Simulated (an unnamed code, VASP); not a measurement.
## CeTiGe3 in two plane-wave programs

Wanted: the spread between two codes on one cell, functional and k mesh. The cell is taken from a series of VASP runs on this material, whose earlier steps may have relaxed, scaled or displaced it; both programs get it as it stands.

Program: the unnamed code. Level of theory: plane waves, with VASP 6.6.1 beside it; single point at PBEsol, DFT+U. Results are calculated unless marked as measured.

In doubt: a part-filled 4f shell, where there is one, can sit in one of many states, so energies may not be the lowest and differences between runs may mislead; derivatives with an open 4f shell can jump between states, which bears on forces and vibrations.

### 1. Set-up

Symmetry: P6_3/mmc, No. 194, hexagonal system. Conventional cell: a = 6.250 Å, b = 6.250 Å, c = 5.885 Å, α = 90.00°, β = 90.00°, γ = 120.00°. Ce has 12 Ge at 3.14 to 3.29 Å nearest. Ti has 6 Ge at 2.60 Å nearest. Nearest to Ge lie 2 Ge at 2.54 Å and 2 Ti at 2.60 Å and 4 Ce at 3.14 to 3.29 Å. Ge has 2 Ge at 2.54 Å and 2 Ti at 2.60 Å and 4 Ce at 3.14 to 3.29 Å nearest. Farther neighbours are not listed.

### 2. VASP: single point, PBEsol, DFT+U

With cell and atoms fixed, the geometry can't cause a difference; cores, projectors, grids and the points listed under the comparison can.

Lines of VASP's logs that name or quote its potential files are left out.

INCAR reads:

```
SYSTEM = CeTiGe3
PREC = Normal
ENCUT = 380
EDIFF = 1E-06
NELM = 150
ISMEAR = -1
SIGMA = 0.15
LREAL = Auto
ALGO = Normal
GGA = PS
NBANDS = 166
ISPIN = 2
MAGMOM = 1 -1 1 -1 0 0 0 0 0 0 0 0 0 0 0 0 0 0 0 0
LDAU = .TRUE.
LDAUTYPE = 2
LDAUL = 3 -1 -1
LDAUU = 6 0 0
LDAUJ = 0 0 0
LDAUPRINT = 1
LASPH = .TRUE.
LMAXMIX = 6
AMIX = 0.2
BMIX = 1E-04
AMIX_MAG = 0.8
BMIX_MAG = 1E-04
LORBIT = 11
LWAVE = .FALSE.
LCHARG = .FALSE.
KPAR = 4
```

POSCAR reads:

```
CeTiGe3
1.0
    6.2496957815      0.0000000000      0.0000000000
   -6.2496957816     10.8247906254      0.0000000000
    0.0000000000      0.0000000000      5.8854743101
Ce Ti Ge
4 4 12
Direct
    0.3333333300      0.3333333350      0.2500000000
    0.3333333300      0.8333333350      0.2500000000
    0.6666666700      0.1666666650      0.7500000000
    0.6666666700      0.6666666650      0.7500000000
    0.0000000000      0.0000000000      0.5000000000
    0.0000000000      0.5000000000      0.5000000000
    0.0000000000      0.0000000000      0.0000000000
    0.0000000000      0.5000000000      0.0000000000
    0.1978947600      0.1978947600      0.7500000000
    0.1978947600      0.6978947600      0.7500000000
    0.8021052400      0.3021052400      0.2500000000
    0.8021052400      0.8021052400      0.2500000000
    0.6042104800      0.4010526200      0.7500000000
    0.6042104800      0.9010526200      0.7500000000
    0.3957895200      0.0989473800      0.2500000000
    0.3957895200      0.5989473800      0.2500000000
    0.1978947600      0.4010526200      0.7500000000
    0.1978947600      0.9010526200      0.7500000000
    0.8021052400      0.0989473800      0.2500000000
    0.8021052400      0.5989473800      0.2500000000
```

KPOINTS reads:

```
Automatic mesh
0
Gamma
6 3 6
0 0 0
```

Potentials, in the order of the species: Ce, Ti_sv and Ge_d (PBE family, release 64).

Launch:

```console
> mpirun -np 4 vasp_std
```

Numbers of over 12 decimals in the logs are rounded to 6 here.

The log of the run:

```text
[banner, memory and clock lines left out]
running    4 mpi-ranks, on    1 nodes
 distrk:  each k-point on    1 cores,    4 groups
 distr:  one band on    1 cores,    1 groups

 POSCAR found type information on POSCAR CeTiGe
 POSCAR found :  3 types and      20 ions
|                                                                             |
|               ----> ADVICE to this user running VASP <----                  |
|                                                                             |
|     You enforced a specific xc type in the INCAR file but a different       |
|     [... a line on the potential file left out ...]
|     I HOPE YOU KNOW WHAT YOU ARE DOING!                                     |
|                                                                             |

 LDA part: xc-table for (Slater+PW92), standard interpolation
 POSCAR, INCAR and KPOINTS ok, starting setup
 FFT: planning ... GRIDC
 FFT: planning ... GRID_SOFT
 FFT: planning ... GRID
 WAVECAR not read
 entering main loop
       N       E                     dE             d eps       ncg     rms          rms(c)
DAV:   1     0.363869652438E+04    0.36387E+04   -0.83291E+04 22968   0.317E+03
DAV:   2     0.103855406586E+04   -0.26001E+04   -0.24473E+04 21248   0.890E+02
DAV:   3     0.108569559963E+03   -0.92998E+03   -0.84631E+03 22336   0.297E+02
DAV:   4    -0.117778914216E+03   -0.22635E+03   -0.21752E+03 26852   0.134E+02
DAV:   5    -0.136194841149E+03   -0.18416E+02   -0.18190E+02 29504   0.419E+01    0.311E+01
DAV:   6    -0.124152822010E+03    0.12042E+02   -0.66672E+01 35408   0.206E+01    0.132E+01
DAV:   7    -0.125715263736E+03   -0.15624E+01   -0.16284E+01 30920   0.102E+01    0.176E+01
DAV:   8    -0.124025691172E+03    0.16896E+01   -0.59588E+00 41536   0.702E+00    0.797E+00
DAV:   9    -0.123813333595E+03    0.21236E+00   -0.25559E+00 28520   0.479E+00    0.329E+00
DAV:  10    -0.123873866028E+03   -0.60532E-01   -0.77243E-01 29480   0.252E+00    0.376E+00
DAV:  11    -0.123909809876E+03   -0.35944E-01   -0.11854E-01 39432   0.860E-01    0.375E+00
DAV:  12    -0.124137188723E+03   -0.22738E+00   -0.42399E-01 34960   0.763E-01    0.579E+00
DAV:  13    -0.123959890566E+03    0.17730E+00   -0.15720E+00 29280   0.130E+00    0.448E+00
DAV:  14    -0.124049718463E+03   -0.89828E-01   -0.10961E+00 29768   0.150E+00    0.462E+00
[...]
DAV:  35    -0.123888089292E+03    0.11293E-04   -0.95142E-06 20352   0.598E-03    0.301E-02
DAV:  36    -0.123888076358E+03    0.12934E-04   -0.18257E-05 21896   0.813E-03    0.239E-02
DAV:  37    -0.123888067923E+03    0.84354E-05   -0.12395E-05 22408   0.668E-03    0.189E-02
DAV:  38    -0.123888065158E+03    0.27645E-05   -0.49148E-06 20032   0.429E-03    0.147E-02
DAV:  39    -0.123888062455E+03    0.27033E-05   -0.41044E-06 19744   0.574E-03    0.118E-02
DAV:  40    -0.123888060361E+03    0.20939E-05   -0.42453E-06 19760   0.349E-03    0.740E-03
DAV:  41    -0.123888059229E+03    0.11320E-05   -0.24710E-06 18120   0.349E-03    0.381E-03
DAV:  42    -0.123888058779E+03    0.45011E-06   -0.15902E-06 17592   0.253E-03
   1 F= -.12388806E+03 E0= -.12320301E+03  d E =-.137010E+01  mag=     0.0000
```

Parts of OUTCAR (step 2):

```text
ion  position               nearest neighbor table
   1  0.333  0.333  0.250-
   2  0.333  0.833  0.250-
   3  0.667  0.167  0.750-
   4  0.667  0.667  0.750-
   5  0.000  0.000  0.500-  14 2.60  15 2.60   9 2.60  12 2.60  18 2.60  19 2.60
   6  0.000  0.500  0.500-  13 2.60  16 2.60  10 2.60  11 2.60  17 2.60  20 2.60
   7  0.000  0.000  0.000-  14 2.60  15 2.60   9 2.60  12 2.60  18 2.60  19 2.60
   8  0.000  0.500  0.000-  13 2.60  16 2.60  10 2.60  11 2.60  17 2.60  20 2.60
   9  0.198  0.198  0.750-  13 2.54  17 2.54   5 2.60   7 2.60
  10  0.198  0.698  0.750-  14 2.54  18 2.54   6 2.60   8 2.60
  11  0.802  0.302  0.250-  15 2.54  19 2.54   6 2.60   8 2.60
  12  0.802  0.802  0.250-  16 2.54  20 2.54   5 2.60   7 2.60
  13  0.604  0.401  0.750-   9 2.54  17 2.54   6 2.60   8 2.60
  14  0.604  0.901  0.750-  10 2.54  18 2.54   5 2.60   7 2.60
  15  0.396  0.099  0.250-  11 2.54  19 2.54   5 2.60   7 2.60
  16  0.396  0.599  0.250-  12 2.54  20 2.54   6 2.60   8 2.60
  17  0.198  0.401  0.750-  13 2.54   9 2.54   6 2.60   8 2.60
  18  0.198  0.901  0.750-  14 2.54  10 2.54   5 2.60   7 2.60
  19  0.802  0.099  0.250-  15 2.54  11 2.54   5 2.60   7 2.60
  20  0.802  0.599  0.250-  16 2.54  12 2.54   6 2.60   8 2.60

  LATTYP: Found a simple orthorhombic cell.
 ALAT       =     5.8854743101
 B/A-ratio  =     1.0618848120
 C/A-ratio  =     1.8392384462

 Subroutine GETGRP returns: Found  8 space group operations
 (whereof  4 operations were pure point group operations)

The static configuration has the point symmetry C_2h.
 The point group associated with its full space group is D_2h.

 Found     32 irreducible k-points:

   k-points           NKPTS =     32   k-points in BZ     NKDIM =     32   number of bands    NBANDS=    166

   dimension x,y,z NGX =    30 NGY =   60 NGZ =   28
   dimension x,y,z NGXF=    60 NGYF=  120 NGZF=   56

   ENCUT  =  380.0 eV  27.93 Ry    5.28 a.u.   9.93 19.87  9.35*2*pi/ulx,y,z

   NELECT =     264.0000    total number of electrons

 k-points in reciprocal lattice and weights: Automatic mesh
   0.00000000  0.00000000  0.00000000       0.009
   0.16666667  0.00000000  0.00000000       0.037
   0.33333333  0.00000000  0.00000000       0.037
   0.50000000  0.00000000  0.00000000       0.009
   0.00000000  0.33333333  0.00000000       0.019
   0.16666667  0.33333333  0.00000000       0.019
   0.50000000  0.33333333  0.00000000       0.019
  -0.33333333  0.33333333  0.00000000       0.019
   0.00000000  0.00000000  0.16666667       0.019
[...]
0.50000000  0.33333333  0.50000000       0.019
  -0.33333333  0.33333333  0.50000000       0.019

atom =   1  type =  1  l = 3

 onsite density matrix

spin component  1

  0.1166  0.0000 -0.0012 -0.0000  0.0000  0.0000  0.0000
  0.0000  0.0141 -0.0000  0.0000 -0.0000 -0.0000 -0.0000
 -0.0012 -0.0000  0.1311  0.0000 -0.0000 -0.0000 -0.0000
 -0.0000  0.0000  0.0000  0.1383  0.0000 -0.0010 -0.0000
  0.0000 -0.0000 -0.0000  0.0000  0.1318  0.0000 -0.0000
  0.0000 -0.0000 -0.0000 -0.0010  0.0000  0.0139 -0.0000
  0.0000 -0.0000 -0.0000 -0.0000 -0.0000 -0.0000  0.1192

spin component  2

  0.0192 -0.0000 -0.0004  0.0000  0.0000  0.0000  0.0000
 -0.0000  0.0106 -0.0000  0.0000 -0.0000  0.0000  0.0000
 -0.0004 -0.0000  0.0202 -0.0000 -0.0000  0.0000 -0.0000
  0.0000  0.0000 -0.0000  0.0132 -0.0000  0.0001 -0.0000
  0.0000 -0.0000 -0.0000 -0.0000  0.0202  0.0000  0.0001
  0.0000  0.0000  0.0000  0.0001  0.0000  0.0107 -0.0000
  0.0000  0.0000 -0.0000 -0.0000  0.0001 -0.0000  0.0208

 occupancies and eigenvectors

  o =  0.0106  v =  0.0000  0.0000  0.0000  0.0000  0.0000  0.0000  0.0000  0.0000  1.0000  0.0000 -0.0000 -0.0000  0.0000 -0.0000      0.0000  0.0000  0.0000  0.0000  0.0000  0.0000  0.0000  0.0000  0.0000  0.0000  0.0000  0.0000  0.0000  0.0000
[...]
135       8.1673      0.11553
    136       8.2134      0.08766
    ...

 k-point     3 :       0.3333    0.0000    0.0000
  band No.  band energies     occupation
    ...
    126       6.6748      0.99963
    127       6.8096      0.99910
    128       6.8299      0.99897
    129       7.0899      0.99422
    130       7.2561      0.98270
    131       7.9296      0.38917
    132       8.0066      0.27606
    133       8.0747      0.19499
    134       8.1104      0.16031
    135       8.1765      0.10943
    ...

 k-point     4 :       0.5000    0.0000    0.0000
  band No.  band energies     occupation
    ...
    126       6.4847      0.99990
    127       6.5264      0.99986
    128       6.5264      0.99986
    129       6.9200      0.99813
    130       6.9200      0.99813
    131       7.9738      0.32190
    132       7.9738      0.32189
    133       8.1360      0.13859
    134       8.1360      0.13859
    135       8.1614      0.11962
    ...

 k-point     5 :       0.0000    0.3333    0.0000
  band No.  band energies     occupation
    ...
    127       6.8107      0.99910
    128       7.2558      0.98273
    129       7.3424      0.96965
    130       7.3547      0.96714
    131       7.6964      0.75103
    132       8.0054      0.27766
    133       8.0708      0.19903
    134       8.0976      0.17208
    135       8.1315      0.14222
    136       8.2160      0.08627
    ...

 k-point     6 :       0.1667    0.3333    0.0000
  band No.  band energies     occupation
    ...
    126       6.5939      0.99979
    127       6.6057      0.99977
    128       6.6321      0.99973
    129       7.3609      0.96579
    130       7.3711      0.96347
    131       7.8793      0.47112
    132       7.9753      0.31967
    133       8.0974      0.17233
    134       8.1152      0.15600
    135       8.1519      0.12643
    ...

 spin component 2
 k-point     1 :       0.0000    0.0000    0.0000
  band No.  band energies     occupation
    ...
    126       6.4860      0.99990
    127       6.5259      0.99986
    128       6.9204      0.99813
    129       7.2349      0.98494
    130       7.5375      0.89693
    131       7.9760      0.31858
    132       7.9909      0.29743
    133       7.9924      0.29536
    134       8.1113      0.15950
    135       8.1253      0.14739
    ...

 k-point     2 :       0.1667    0.0000    0.0000
  band No.  band energies     occupation
    ...
    127       6.8298      0.99897
    128       7.0901      0.99421
    129       7.3404      0.97003
    130       7.3547      0.96714
    131       7.7038      0.74164
    132       7.9301      0.38833
    133       8.0835      0.18589
    134       8.0943      0.17531
    135       8.1673      0.11553
    136       8.2134      0.08766
    ...

  Total       -9.1694715     -9.1062496    -13.4729040      0.0000000      0.0000000      0.0000000
  in kB      -36.8973383    -36.6429375    -54.2140617      0.0000000      0.0000000      0.0000000
  external PRESSURE =     -42.5847792 kB  Pullay stress =       0.0000000 kB

  energy-cutoff  :      380.00
  volume of cell :      398.16
      direct lattice vectors                 reciprocal lattice vectors
     6.249695781  0.000000000  0.000000000     0.160007788  0.092380540  0.000000000
    -6.249695782 10.824790625  0.000000000     0.000000000  0.092380540  0.000000000
     0.000000000  0.000000000  5.885474310     0.000000000  0.000000000  0.169909840

 POSITION                                       TOTAL-FORCE (eV/Angst)
 -----------------------------------------------------------------------------------
     -0.00000      3.60826      1.47137         0.000000     -0.000301      0.000000
     -3.12485      9.02066      1.47137         0.000000     -0.000301      0.000000
      3.12485      1.80413      4.41411        -0.000000      0.000301      0.000000
      0.00000      7.21653      4.41411        -0.000000      0.000301      0.000000
      0.00000      0.00000      2.94274         0.000000     -0.000000      0.000000
     -3.12485      5.41240      2.94274         0.000000     -0.000000      0.000000
      0.00000      0.00000      0.00000         0.000000     -0.000000      0.000000
     -3.12485      5.41240      0.00000         0.000000     -0.000000      0.000000
     -0.00000      2.14217      4.41411         0.000000     -0.147926      0.000000
     -3.12485      7.55456      4.41411         0.000000     -0.147926     -0.000000
      3.12485      3.27023      1.47137        -0.000000      0.147926     -0.000000
     -0.00000      8.68262      1.47137        -0.000000      0.147926     -0.000000
      1.26967      4.34131      4.41411         0.130352      0.072805     -0.000000
     -1.85517      9.75371      4.41411         0.130352      0.072805     -0.000000
      1.85517      1.07108      1.47137        -0.130352     -0.072805     -0.000000
     -1.26967      6.48348      1.47137        -0.130352     -0.072805     -0.000000
     -1.26967      4.34131      4.41411        -0.130352      0.072805     -0.000000
     -4.39452      9.75371      4.41411        -0.130352      0.072805     -0.000000
      4.39452      1.07108      1.47137         0.130352     -0.072805     -0.000000
      1.26967      6.48348      1.47137         0.130352     -0.072805     -0.000000
 -----------------------------------------------------------------------------------
    total drift:                               -0.000227      0.000134     -0.000064

  FREE ENERGIE OF THE ION-ELECTRON SYSTEM (eV)
  ---------------------------------------------------
  free  energy   TOTEN  =      -123.8880587788 eV

  energy  without entropy=     -122.5179539927  energy(sigma->0) =     -123.20300639

 total charge
# of ion       s       p       d       f       tot
--------------------------------------------------
    1        1.971   5.700   0.958   0.777   9.406
    2        1.971   5.700   0.958   0.777   9.406
    3        1.971   5.700   0.958   0.777   9.406
    4        1.971   5.700   0.958   0.777   9.406
    5        2.170   6.130   2.015   0.000  10.316
    6        2.170   6.130   2.015   0.000  10.316
    7        2.170   6.130   2.015   0.000  10.316
    8        2.170   6.130   2.015   0.000  10.316
    9        1.145   1.257  10.025   0.000  12.426
   10        1.145   1.257  10.025   0.000  12.426
   11        1.145   1.257  10.025   0.000  12.426
   12        1.145   1.257  10.025   0.000  12.426
   13        1.145   1.257  10.025   0.000  12.426
   14        1.145   1.257  10.025   0.000  12.426
   15        1.145   1.257  10.025   0.000  12.426
   16        1.145   1.257  10.025   0.000  12.426
   17        1.145   1.257  10.025   0.000  12.426
   18        1.145   1.257  10.025   0.000  12.426
   19        1.145   1.257  10.025   0.000  12.426
   20        1.145   1.257  10.025   0.000  12.426
--------------------------------------------------
tot         30.306  62.397 132.188   3.109 228.000

 magnetization (x)
# of ion       s       p       d       f       tot
--------------------------------------------------
    1       -0.001  -0.002   0.024   0.550   0.570
    2        0.001   0.002  -0.024  -0.550  -0.570
    3       -0.001  -0.002   0.024   0.550   0.570
    4        0.001   0.002  -0.024  -0.550  -0.570
    5        0.000   0.000   0.000   0.000   0.000
    6        0.000   0.000   0.000   0.000   0.000
    7        0.000   0.000   0.000   0.000   0.000
    8        0.000   0.000   0.000   0.000   0.000
    9       -0.001  -0.003   0.001   0.000  -0.004
   10        0.001   0.003  -0.001   0.000   0.004
   11       -0.001  -0.003   0.001   0.000  -0.004
   12        0.001   0.003  -0.001   0.000   0.004
   13       -0.000  -0.002   0.000   0.000  -0.002
   14        0.000   0.002  -0.000   0.000   0.002
   15       -0.000  -0.002   0.000   0.000  -0.002
   16        0.000   0.002  -0.000   0.000   0.002
   17       -0.000  -0.002   0.000   0.000  -0.002
   18        0.000   0.002  -0.000   0.000   0.002
   19       -0.000  -0.002   0.000   0.000  -0.002
   20        0.000   0.002  -0.000   0.000   0.002
--------------------------------------------------
tot          0.000   0.000   0.000   0.000   0.000
```

The magnetic state follows from one typed start and may not be the lowest. DFT+U on an f shell has many metastable occupations, and no search among them was made.

(Part 1 of 2 ends here.)

[Lines on the potential files, build, host, timing and source positions are cut from VASP's logs without a mark.]

[Logs are printed without paths, hosts, clocks, repeated set-up lines and the standing remarks that a program may print on its own settings, such as how far it seeks lower states.]

[Hosts, paths, dates, database ids (printed as entryN), source tags and the programs' standing remarks are cut or masked in the printed files.]
